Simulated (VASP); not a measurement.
# LaAg (Pm-3m) in VASP: a series of runs, part 3 of 3

VASP 6.6.1. Earlier steps stand in the parts before.

## 5. Electric field gradients, PBEsol (27.11 Å³/atom)

This run uses another cell than the first one, of 27.11 Å³/atom.

Input file INCAR:

```
PREC = Accurate
ENCUT = 520
EDIFF = 1E-8
ISMEAR = -1
SIGMA = 0.08
LREAL = False
LASPH = True
NELM = 80
ALGO = Normal
ISIF = 2
LWAVE = False
LCHARG = False
GGA = PS
LEFG = True
NBANDS = 18
```

Input file KPOINTS:

```
regular mesh
0
Gamma
  9 9 9
```

Input file POSCAR:

```
LaAg
1.0
    3.7849013880      0.0000000000      0.0000000000
    0.0000000000      3.7849013880      0.0000000000
    0.0000000000      0.0000000000      3.7849013880
La Ag
1 1
Direct
    0.5000000000      0.5000000000      0.5000000000
    0.0000000000      0.0000000000      0.0000000000
```

Potentials or basis: VASP PAW PBE potentials, release 64 (La, Ag).

On the command line:

```bash
cat potpaw_PBE.64/La/POTCAR potpaw_PBE.64/Ag/POTCAR > POTCAR
mpirun -np 1 vasp_std > vasp.out
```

OUTCAR:

```text
PREC = Accurate
   ENCUT = 520
   EDIFF = 1E-8
   ISMEAR = -1
   LREAL = False
   LASPH = True
   NELM = 80
   ISIF = 2
   GGA = PS

 ion  position               nearest neighbor table
   1  0.500  0.500  0.500-   2 3.28   2 3.28   2 3.28   2 3.28   2 3.28   2 3.28   2 3.28   2 3.28

   2  0.000  0.000  0.000-   1 3.28   1 3.28   1 3.28   1 3.28   1 3.28   1 3.28   1 3.28   1 3.28

  LATTYP: Found a simple cubic cell.
 ALAT       =     3.7849013880

  Lattice vectors:

 A1 = (   3.7849013880,   0.0000000000,   0.0000000000)
 A2 = (   0.0000000000,   3.7849013880,   0.0000000000)
 A3 = (   0.0000000000,   0.0000000000,   3.7849013880)

Analysis of symmetry for initial positions (statically):
=====================================================================
 Subroutine PRICEL returns:
 Original cell was already a primitive cell.

[... 693 lines left out ...]
  energy-cutoff  :      520.00
  volume of cell :       54.22
      direct lattice vectors                 reciprocal lattice vectors
     3.784901388  0.000000000  0.000000000     0.264207676  0.000000000  0.000000000
     0.000000000  3.784901388  0.000000000     0.000000000  0.264207676  0.000000000
     0.000000000  0.000000000  3.784901388     0.000000000  0.000000000  0.264207676

 POSITION                                       TOTAL-FORCE (eV/Angst)
 -----------------------------------------------------------------------------------
      1.89245      1.89245      1.89245         0.000000      0.000000      0.000000
      0.00000      0.00000      0.00000         0.000000      0.000000      0.000000
 -----------------------------------------------------------------------------------
    total drift:                               -0.000000      0.000000      0.000000

  FREE ENERGIE OF THE ION-ELECTRON SYSTEM (eV)
  ---------------------------------------------------
  free  energy   TOTEN  =        -9.1234849699 eV

  energy  without entropy=       -9.0853730355  energy(sigma->0) =       -9.10442900

 Electric field gradients (V/A^2)
---------------------------------------------------------------------
 ion       V_xx      V_yy      V_zz      V_xy      V_xz      V_yz
---------------------------------------------------------------------
   1       0.000     0.000     0.000     0.000     0.000    -0.000
   2      -0.000    -0.000    -0.000    -0.000    -0.000     0.000
---------------------------------------------------------------------

 Electric field gradients after diagonalization (V/A^2)
 (convention: |V_zz| > |V_xx| > |V_yy|)
----------------------------------------------------------------------
 ion       V_xx      V_yy      V_zz     asymmetry (V_yy - V_xx)/ V_zz
----------------------------------------------------------------------
   1       0.000     0.000     0.000      -0.140
   2      -0.000    -0.000    -0.000      -0.264
----------------------------------------------------------------------

           NMR quadrupolar parameters

 Cq : quadrupolar parameter    Cq=e*Q*V_zz/h
 eta: asymmetry parameters     (V_yy - V_xx)/ V_zz
 Q  : nuclear electric quadrupole moment in mb (millibarn)
----------------------------------------------------------------------
 ion       Cq(MHz)       eta       Q (mb)
----------------------------------------------------------------------
   1       0.000      -0.140       1.000
   2      -0.000      -0.264       1.000
----------------------------------------------------------------------
```

OSZICAR:

```text
N       E                     dE             d eps       ncg     rms          rms(c)
DAV:   1     0.166620608418E+03    0.16662E+03   -0.90853E+03  1348   0.173E+03
DAV:   2     0.109067098263E+02   -0.15571E+03   -0.14549E+03  1526   0.246E+02
DAV:   3    -0.871603700398E+01   -0.19623E+02   -0.18606E+02  1890   0.117E+02
DAV:   4    -0.100513471133E+02   -0.13353E+01   -0.12732E+01  2276   0.248E+01
DAV:   5    -0.100927954941E+02   -0.41448E-01   -0.41311E-01  1722   0.369E+00    0.686E+00
DAV:   6    -0.929466187645E+01    0.79813E+00   -0.10929E+01  1996   0.251E+01    0.428E+00
DAV:   7    -0.914616757519E+01    0.14849E+00   -0.10184E+00  1968   0.775E+00    0.131E+00
DAV:   8    -0.912839721314E+01    0.17770E-01   -0.15937E-01  2194   0.263E+00    0.529E-01
DAV:   9    -0.912362282974E+01    0.47744E-02   -0.18761E-02  2006   0.111E+00    0.137E-01
DAV:  10    -0.912345007265E+01    0.17276E-03   -0.17687E-03  2228   0.344E-01    0.260E-02
DAV:  11    -0.912346510201E+01   -0.15029E-04   -0.98208E-05  2094   0.544E-02    0.224E-02
DAV:  12    -0.912348845073E+01   -0.23349E-04   -0.13934E-04  1966   0.915E-02    0.211E-02
DAV:  13    -0.912348388267E+01    0.45681E-05   -0.33695E-05  2350   0.495E-02    0.517E-03
DAV:  14    -0.912348525734E+01   -0.13747E-05   -0.11436E-05  2070   0.233E-02    0.431E-03
DAV:  15    -0.912348496400E+01    0.29333E-06   -0.23831E-06  2312   0.116E-02    0.106E-03
DAV:  16    -0.912348498429E+01   -0.20286E-07   -0.24896E-07  2158   0.396E-03    0.622E-04
DAV:  17    -0.912348496546E+01    0.18826E-07   -0.81716E-08  2088   0.206E-03    0.143E-04
DAV:  18    -0.912348496994E+01   -0.44724E-08   -0.79654E-09   974   0.709E-04
   1 F= -.91234850E+01 E0= -.91044290E+01  d E =-.381119E-01
```

stdout:

```text
POSCAR found type information on POSCAR LaAg
 POSCAR found :  2 types and       2 ions
 scaLAPACK will be used
 -----------------------------------------------------------------------------
|                                                                             |
|                                                                             |
|     You enforced a specific xc type in the INCAR file but a different       |
|     I HOPE YOU KNOW WHAT YOU ARE DOING!                                     |
|                                                                             |
 -----------------------------------------------------------------------------

 LDA part: xc-table for (Slater+PW92), standard interpolation
 POSCAR, INCAR and KPOINTS ok, starting setup
 FFT: planning ... GRIDC
 FFT: planning ... GRID_SOFT
 FFT: planning ... GRID
 WAVECAR not read
 entering main loop
ion   1

ion   2
```

Wall time 39 s (1 thread of Intel Xeon Platinum 8488C (Sapphire Rapids), shared host); peak memory 0.19 GiB.

What came out:

| Quantity | Value |
| --- | --- |
| Free energy | -9.1235 eV |
| Pressure | -1.5 GPa |
| Band gap on the k mesh | zero (bands 11 and 12 overlap by 2.09 eV) |
| Largest electric field gradient by atom | zero within the noise of the run |

Caveat: the PAW data sets were made with another functional, which shifts forces and pressure a little; spin-orbit coupling is left out, which moves the levels of the heavy elements.

## 6. Electric field gradients, PBEsol (27.64 Å³/atom)

This run uses another cell than the first one, of 27.64 Å³/atom.

Input file INCAR:

```
PREC = Accurate
ENCUT = 520
EDIFF = 1E-8
ISMEAR = -1
SIGMA = 0.08
LREAL = F
LASPH = T
NELM = 80
ALGO = Normal
ISIF = 2
LWAVE = F
LCHARG = F
GGA = PS
LEFG = T
NBANDS = 18
```

KPOINTS is that of step 5.

Input file POSCAR:

```
LaAg
1.0
    3.8094793584      0.0000000000      0.0000000000
    0.0000000000      3.8094793584      0.0000000000
    0.0000000000      0.0000000000      3.8094793584
La Ag
1 1
Direct
    0.5000000000      0.5000000000      0.5000000000
    0.0000000000      0.0000000000      0.0000000000
```

Potentials or basis: VASP PAW PBE potentials, release 64 (La, Ag).

On the command line:

```bash
cat potpaw_PBE.64/La/POTCAR potpaw_PBE.64/Ag/POTCAR > POTCAR
mpirun -np 1 vasp_std > vasp.out
```

OUTCAR:

```text
PREC = Accurate
   ENCUT = 520
   EDIFF = 1E-8
   ISMEAR = -1
   LREAL = F
   LASPH = T
   NELM = 80
   ISIF = 2
   GGA = PS

 ion  position               nearest neighbor table
   1  0.500  0.500  0.500-   2 3.30   2 3.30   2 3.30   2 3.30   2 3.30   2 3.30   2 3.30   2 3.30

   2  0.000  0.000  0.000-   1 3.30   1 3.30   1 3.30   1 3.30   1 3.30   1 3.30   1 3.30   1 3.30

  LATTYP: Found a simple cubic cell.
 ALAT       =     3.8094793584

  Lattice vectors:

 A1 = (   3.8094793584,   0.0000000000,   0.0000000000)
 A2 = (   0.0000000000,   3.8094793584,   0.0000000000)
 A3 = (   0.0000000000,   0.0000000000,   3.8094793584)

Analysis of symmetry for initial positions (statically):
=====================================================================
 Subroutine PRICEL returns:
 Original cell was already a primitive cell.

 Routine SETGRP: Setting up the symmetry group for a
 simple cubic supercell.

 Subroutine GETGRP returns: Found 48 space group operations
 (whereof 48 operations were pure point group operations)
 out of a pool of 48 trial point group operations.

The static configuration has the point symmetry O_h .

Analysis of symmetry for dynamics (positions and initial velocities):
=====================================================================
 Subroutine PRICEL returns:
 Original cell was already a primitive cell.

 Routine SETGRP: Setting up the symmetry group for a
 simple cubic supercell.

 Subroutine GETGRP returns: Found 48 space group operations
 (whereof 48 operations were pure point group operations)
 out of a pool of 48 trial point group operations.

The dynamic configuration has the point symmetry O_h .

 Subroutine INISYM returns: Found 48 space group operations
 (whereof 48 operations are pure point group operations),
[... 147 lines left out ...]
 fundamental gap:      0.0413651469
 Fermi energy:         7.8349714739

 k-point     1 :       0.0000    0.0000    0.0000
  band No.  band energies     occupation
      1     -25.2480      2.00000
      2      -8.6088      2.00000
      3      -8.6088      2.00000
      4      -8.6088      2.00000
      5       2.6541      2.00000
      6       2.6703      2.00000
[... 481 lines left out ...]
      5       2.8835      2.00000
      6       2.9154      2.00000
[... 10 lines left out ...]
     17       9.7177      0.00000
     18       9.8002      0.00000

 [... further k-points ...]
[... 5 lines left out ...]
  --------------------------------------------------------------------------------------
  -------------------------------------------------------------------------------------
  Total       -0.8386619     -0.8386619     -0.8386619      0.0000000      0.0000000     -0.0000000
  in kB      -24.3052782    -24.3052782    -24.3052782      0.0000000      0.0000000     -0.0000000
  external PRESSURE =     -24.3052782 kB  Pullay stress =       0.0000000 kB

 VOLUME and BASIS-vectors are now :
 -----------------------------------------------------------------------------
  energy-cutoff  :      520.00
  volume of cell :       55.28
      direct lattice vectors                 reciprocal lattice vectors
     3.809479358  0.000000000  0.000000000     0.262503063  0.000000000  0.000000000
     0.000000000  3.809479358  0.000000000     0.000000000  0.262503063  0.000000000
     0.000000000  0.000000000  3.809479358     0.000000000  0.000000000  0.262503063

 POSITION                                       TOTAL-FORCE (eV/Angst)
 -----------------------------------------------------------------------------------
      1.90474      1.90474      1.90474         0.000000      0.000000      0.000000
      0.00000      0.00000      0.00000         0.000000      0.000000      0.000000
 -----------------------------------------------------------------------------------
    total drift:                               -0.000000      0.000000      0.000000

  FREE ENERGIE OF THE ION-ELECTRON SYSTEM (eV)
  ---------------------------------------------------
  free  energy   TOTEN  =        -9.1107631166 eV

  energy  without entropy=       -9.0725186151  energy(sigma->0) =       -9.09164087

 Electric field gradients (V/A^2)
---------------------------------------------------------------------
 ion       V_xx      V_yy      V_zz      V_xy      V_xz      V_yz
---------------------------------------------------------------------
   1      -0.000    -0.000     0.000    -0.000     0.000    -0.000
   2       0.000     0.000     0.000    -0.000    -0.000     0.000
---------------------------------------------------------------------

 Electric field gradients after diagonalization (V/A^2)
 (convention: |V_zz| > |V_xx| > |V_yy|)
----------------------------------------------------------------------
 ion       V_xx      V_yy      V_zz     asymmetry (V_yy - V_xx)/ V_zz
----------------------------------------------------------------------
   1      -0.000    -0.000     0.000       0.274
   2       0.000     0.000     0.000      -0.499
----------------------------------------------------------------------

           NMR quadrupolar parameters

 Cq : quadrupolar parameter    Cq=e*Q*V_zz/h
 eta: asymmetry parameters     (V_yy - V_xx)/ V_zz
 Q  : nuclear electric quadrupole moment in mb (millibarn)
----------------------------------------------------------------------
 ion       Cq(MHz)       eta       Q (mb)
----------------------------------------------------------------------
   1       0.000       0.274       1.000
   2       0.000      -0.499       1.000
----------------------------------------------------------------------
```

It took 36 s on 1 thread of Intel Xeon Platinum 8488C (Sapphire Rapids), shared host; peak memory 0.19 GiB.

Results:

| Quantity | Value |
| --- | --- |
| Free energy | -9.1108 eV |
| Pressure | -2.4 GPa |
| Band gap on the k mesh | zero (bands 11 and 12 overlap by 2.03 eV) |
| Largest electric field gradient by atom | zero within the noise of the run |

Levels at points of the mesh, in eV from the Fermi level:
| k point | band 7 | band 8 | band 9 | band 10 | band 11 | band 12 | band 13 | band 14 | band 15 | band 16 |
| --- | --- | --- | --- | --- | --- | --- | --- | --- | --- | --- |
| (0.00, 0.00, 0.00) | -5.16 | -4.56 | -4.56 | -4.56 | 0.18 | 0.18 | 1.62 | 1.62 | 1.62 | 1.64 |

Caveat: the PAW data sets were made with another functional, which shifts forces and pressure a little; spin-orbit coupling is left out, which moves the levels of the heavy elements.

## 7. The runs side by side

| cell | gap on the mesh (eV) | pressure (GPa) |
| --- | --- | --- |
| a = 3.772 Å, 2 atoms | none | -0.9 |
| a = 3.785 Å, 2 atoms | none | -1.5 |
| a = 3.809 Å, 2 atoms | none | -2.4 |

Alike in all rows: task electric field gradients; level PBEsol; potentials or basis VASP PAW PBE potentials, release 64 (La, Ag); no spin polarisation; k mesh 9 × 9 × 9; cutoff (eV) 520; smearing fermi-dirac 0.08 eV.

Caveats: the PAW data sets were made with another functional, which shifts forces and pressure a little; spin-orbit coupling is left out, which moves the levels of the heavy elements.

Total energies depend on the potentials used, so only differences within one code and one set of settings carry meaning.
